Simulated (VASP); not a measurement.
# BaSn3Au (I4mm) in VASP: single point with PBEsol

Aim: the single point of BaSn3Au with PBEsol.

Everything below comes from runs of VASP 6.6.1. Logs are shortened: lines on timing, memory, paths and dates and some standing lists are left out, and cuts for length are marked.

### 1 The cell of the first run

It takes space group I4mm (No. 107, tetragonal). Conventional cell: a = 5.016 Å, b = 5.016 Å, c = 11.049 Å, α = 90.00°, β = 90.00°, γ = 90.00°. Within 5.1 Å of Ba (site symmetry 4mm) lie 13 Sn at 3.71 to 4.43 Å and 5 Au at 3.89 to 3.93 Å and 4 Ba at 5.02 Å. Within 3.5 Å of Sn (site symmetry 4mm) lie 1 Au at 2.69 Å and 4 Sn at 3.00 Å. Within 3.8 Å of Sn (site symmetry 2mm) lie 2 Au at 2.77 Å and 6 Sn at 3.00 to 3.55 Å and 4 Ba at 3.72 to 3.75 Å. Within 3.5 Å of Au (site symmetry 4mm) lie 5 Sn at 2.69 to 2.77 Å.

### 2 Single point, PBEsol

Input file INCAR:

```
SYSTEM = BaSn3Au
ALGO = Normal ; EDIFF = 1E-6
ENCUT = 500 ; GGA = PS
GGA_COMPAT = .FALSE. ; ISIF = 2
ISMEAR = 0 ; LASPH = .TRUE.
LCHARG = .FALSE. ; LREAL = .FALSE.
LWAVE = .FALSE. ; NBANDS = 40
NELM = 120 ; PREC = Accurate
SIGMA = 0.3
```

Input file KPOINTS:

```
k-points
0
G
  10 10 10
  0 0 0
```

Input file POSCAR:

```
BaSn3Au
1.0
   -2.5080958643      2.5080958643      5.5246328198
    2.5080958643     -2.5080958643      5.5246328198
    2.5080958643      2.5080958643     -5.5246328198
Ba Sn Au
1 3 1
Direct
    0.0014465572      0.0014465572      0.0000000000
    0.6002250287      0.6002250287      0.0000000000
    0.2497306713      0.7497306713      0.5000000000
    0.7497306713      0.2497306713      0.5000000000
    0.3567570716      0.3567570716      0.0000000000
```

Potentials or basis: VASP PAW PBE potentials, release 64 (Ba_sv, Sn_d, Au).

Launch:

```sh
> cat potpaw_PBE.64/Ba_sv/POTCAR potpaw_PBE.64/Sn_d/POTCAR potpaw_PBE.64/Au/POTCAR > POTCAR
> mpirun -np 1 vasp_std > vasp.out
```

OUTCAR:

```text
SYSTEM = BaSn3Au
   EDIFF = 1E-6
   ENCUT = 500
   GGA = PS
   ISIF = 2
   ISMEAR = 0
   LASPH = .TRUE.
   LREAL = .FALSE.
   NELM = 120
   PREC = Accurate

 ion  position               nearest neighbor table
   1  0.001  0.001  0.000-   2 3.71   2 3.71   2 3.71   2 3.71   3 3.72   4 3.72   3 3.72   4 3.72
                             4 3.75   3 3.75   4 3.75   3 3.75   5 3.89   5 3.89   5 3.89   5 3.89
   2  0.600  0.600  0.000-   5 2.69   3 3.00   4 3.00   4 3.00   3 3.00   1 3.71   1 3.71   1 3.71
                             1 3.71
   3  0.250  0.750  0.500-   5 2.77   5 2.77   2 3.00   2 3.00   4 3.55   4 3.55   4 3.55   4 3.55
                             1 3.72   1 3.72   1 3.75   1 3.75
   4  0.750  0.250  0.500-   5 2.77   5 2.77   2 3.00   2 3.00   3 3.55   3 3.55   3 3.55   3 3.55
                             1 3.72   1 3.72   1 3.75   1 3.75
   5  0.357  0.357  0.000-   2 2.69   3 2.77   4 2.77   3 2.77   4 2.77   1 3.89   1 3.89   1 3.89
                             1 3.89   1 3.93

  LATTYP: Found a body centered tetragonal cell.
 ALAT       =     5.0161917286
 C/A-ratio  =     2.2027199592

  Lattice vectors:

 A1 = (  -2.5080958643,   2.5080958643,   5.5246328198)
 A2 = (   2.5080958643,  -2.5080958643,   5.5246328198)
 A3 = (   2.5080958643,   2.5080958643,  -5.5246328198)

Analysis of symmetry for initial positions (statically):
=====================================================================
 Subroutine PRICEL returns:
 Original cell was already a primitive cell.

 Routine SETGRP: Setting up the symmetry group for a
 body centered tetragonal supercell.

 Subroutine GETGRP returns: Found  8 space group operations
 (whereof  8 operations were pure point group operations)
 out of a pool of 16 trial point group operations.

The static configuration has the point symmetry C_4v.

Analysis of symmetry for dynamics (positions and initial velocities):
=====================================================================
 Subroutine PRICEL returns:
 Original cell was already a primitive cell.

 Routine SETGRP: Setting up the symmetry group for a
 body centered tetragonal supercell.

 Subroutine GETGRP returns: Found  8 space group operations
 (whereof  8 operations were pure point group operations)
 out of a pool of 16 trial point group operations.

The dynamic configuration has the point symmetry C_4v.

 Subroutine INISYM returns: Found  8 space group operations
 (whereof  8 operations are pure point group operations),
 and found     1 'primitive' translations

[... 99 lines left out ...]
   NELM   =    120;   NELMIN=  2; NELMDL= -5     # of ELM steps
   EDIFF  = 0.1E-05   stopping-criterion for ELM
   LREAL  =      F    real-space projection
   EDIFFG = 0.1E-04   stopping-criterion for IOM
   NSW    =      0    number of steps for IOM
   IBRION =     -1    ionic relax: 0-MD 1-quasi-New 2-CG
   NFREE  =      0    steps in history (QN), initial steepest desc. (CG)
   ISIF   =      2    stress and relaxation
   ISYM   =      2    0-nonsym 1-usesym 2-fastsym
   POTIM  = 0.5000    time-step for ionic-motion
   TEBEG  =    0.0;   TEEND  =   0.0 temperature during run
   PSTRESS=    0.0 pullay stress
   NELECT =      63.0000    total number of electrons
   NUPDOWN=      -1.0000    fix difference up-down
   EMIN   =  10.00;   EMAX   =-10.00  energy-range for DOS
   EFERMI =   0.00;   METHOD = LEGACY
   ISMEAR =     0;   SIGMA  =   0.30  broadening in eV -4-tet -1-fermi 0-gaus
   EFERMI_NEDOS =   21; number of points for ismear=-14 and -15
   IALGO  =     38    algorithm
   IMIX   =      4    mixing-type and parameters
     AMIX     =   0.40;   BMIX     =  1.00
     AMIX_MAG =   1.60;   BMIX_MAG =  1.00
  volume/ion in A,a.u.               =      27.80       187.62
  Fermi-wavevector in a.u.,A,eV,Ry     =   1.257490  2.376311 21.514627  1.581280
  Thomas-Fermi vector in A             =   2.391146
   LORBIT       =      0    0 simple, 1 ext, 2 COOP (PROOUT), +10 PAW based schemes
   GGA     = PS    functional components
   LHFCALC =     F    Hartree Fock is set to
   AEXX    =    0.0000 exact exchange contribution
   IVDW    =     0    specifies the selected vdW correction
   LEPSILON=     F    determine dielectric tensor
   LRPA    =     F    only Hartree local field effects (RPA)
 non-spin polarized calculation
 Gauss-broadening in eV      SIGMA  =   0.30
  energy-cutoff  :      500.00
  volume of cell :      139.01
 maximum number of plane-waves:      3552
   NGX = 23   NGY = 23   NGZ = 23

 number of electron      62.9999997 magnetization

 Free energy of the ion-electron system (eV)
  ---------------------------------------------------
  ext. energy  EPLUGINS =         0.00000000
  ---------------------------------------------------
  free energy    TOTEN  =       -21.64961166 eV

  energy without entropy =      -21.58370694  energy(sigma->0) =      -21.61665930

 E-fermi :   6.9029     XC(G=0): -10.3037

 val. band max:        6.8997979849   @ k =  -0.1000  -0.2000   0.1000
 cond. band min:       6.9207846834   @ k =  -0.3000  -0.4000   0.2000
 fundamental gap:      0.0209866985
 Fermi energy:         6.9029195578

 k-point     1 :       0.0000    0.0000    0.0000
  band No.  band energies     occupation
      1     -21.4606      2.00000
      2     -14.6591      2.00000
      3     -14.6479      2.00000
      4     -14.6479      2.00000
      5     -14.6378      2.00000
      6     -14.6245      2.00000
[... 1021 lines left out ...]
     39      11.2699      0.00000
     40      11.9201      0.00000

 [... further k-points ...]
[... 5 lines left out ...]
  --------------------------------------------------------------------------------------
  -------------------------------------------------------------------------------------
  Total        0.1792841      0.1792841      0.2120961      0.0000000      0.0000000      0.0000000
  in kB        2.0663344      2.0663344      2.4445086      0.0000000      0.0000000      0.0000000
  external PRESSURE =       2.1923924 kB  Pullay stress =       0.0000000 kB

 VOLUME and BASIS-vectors are now :
 -----------------------------------------------------------------------------
  energy-cutoff  :      500.00
  volume of cell :      139.01
      direct lattice vectors                 reciprocal lattice vectors
    -2.508095864  2.508095864  5.524632820     0.000000000  0.199354421  0.090503752
     2.508095864 -2.508095864  5.524632820     0.199354421  0.000000000  0.090503752
     2.508095864  2.508095864 -5.524632820     0.199354421  0.199354421  0.000000000

 POSITION                                       TOTAL-FORCE (eV/Angst)
 -----------------------------------------------------------------------------------
      0.00000      0.00000      0.01598         0.000000      0.000000     -0.022418
      0.00000      0.00000      6.63205        -0.000000     -0.000000      0.006798
      2.50810      0.00000      2.75934         0.000000     -0.000000      0.007084
      0.00000      2.50810      2.75934        -0.000000      0.000000      0.007084
      0.00000      0.00000      3.94190        -0.000000     -0.000000      0.001452
 -----------------------------------------------------------------------------------
    total drift:                                0.000000      0.000000     -0.000069

  FREE ENERGIE OF THE ION-ELECTRON SYSTEM (eV)
  ---------------------------------------------------
  free  energy   TOTEN  =       -21.6496116556 eV

  energy  without entropy=      -21.5837069434  energy(sigma->0) =      -21.61665930
```

OSZICAR:

```text
N       E                     dE             d eps       ncg     rms          rms(c)
DAV:   1     0.678978877110E+03    0.67898E+03   -0.29080E+04  8800   0.211E+03
DAV:   2     0.752651541673E+02   -0.60371E+03   -0.57971E+03  8232   0.611E+02
DAV:   3    -0.177768897582E+02   -0.93042E+02   -0.90246E+02  9384   0.194E+02
DAV:   4    -0.226500129872E+02   -0.48731E+01   -0.48390E+01 10632   0.467E+01
DAV:   5    -0.228410756342E+02   -0.19106E+00   -0.19098E+00 11448   0.871E+00    0.890E+00
DAV:   6    -0.217916512231E+02    0.10494E+01   -0.68469E+00  9848   0.159E+01    0.657E+00
DAV:   7    -0.216814800704E+02    0.11017E+00   -0.75311E-01  9096   0.618E+00    0.304E+00
DAV:   8    -0.216579078028E+02    0.23572E-01   -0.18184E-01  9952   0.309E+00    0.849E-01
DAV:   9    -0.216494661521E+02    0.84417E-02   -0.46801E-02 10200   0.173E+00    0.192E-01
DAV:  10    -0.216495786408E+02   -0.11249E-03   -0.41954E-03  9920   0.481E-01    0.501E-02
DAV:  11    -0.216496090065E+02   -0.30366E-04   -0.28153E-04 11000   0.145E-01    0.251E-02
DAV:  12    -0.216496110161E+02   -0.20096E-05   -0.24359E-05 11672   0.609E-02    0.748E-03
DAV:  13    -0.216496120812E+02   -0.10651E-05   -0.27942E-06  7624   0.187E-02    0.272E-03
DAV:  14    -0.216496116556E+02    0.42556E-06   -0.58892E-07  5776   0.775E-03
   1 F= -.21649612E+02 E0= -.21616659E+02  d E =-.659047E-01
```

stdout:

```text
POSCAR found type information on POSCAR BaSnAu
 POSCAR found :  3 types and       5 ions
 scaLAPACK will be used
 -----------------------------------------------------------------------------
|                                                                             |
|                                                                             |
|     You enforced a specific xc type in the INCAR file but a different       |
|     I HOPE YOU KNOW WHAT YOU ARE DOING!                                     |
|                                                                             |
 -----------------------------------------------------------------------------

 LDA part: xc-table for (Slater+PW92), standard interpolation
 POSCAR, INCAR and KPOINTS ok, starting setup
 FFT: planning ... GRIDC
 FFT: planning ... GRID_SOFT
 FFT: planning ... GRID
 WAVECAR not read
 entering main loop
```

Run time: 28 min. Hardware: 1 thread of Intel Xeon 8259CL, shared host; peak memory 0.67 GiB.

Results:

| Property | Result |
| --- | --- |
| Free energy | -21.6496 eV |
| Pressure | 0.2 GPa |
| Largest force | 0.022 eV/Å |
| Band gap on the k mesh | zero (an odd number of electrons rules out a gap without spin polarisation) |

Forces in eV/Å, atoms in the order of the input:
```
Ba   0.000  0.000 -0.022
Sn   0.000  0.000  0.007
Sn   0.000  0.000  0.007
Sn   0.000  0.000  0.007
Au   0.000  0.000  0.001
```

Caveat: so wide a smearing shifts energies and pressures; the PAW data sets were made with another functional, which shifts forces and pressure a little; spin-orbit coupling is left out, which moves the levels of the heavy elements.

The gap in the log of VASP goes by the Fermi energy; the results here count the filled bands.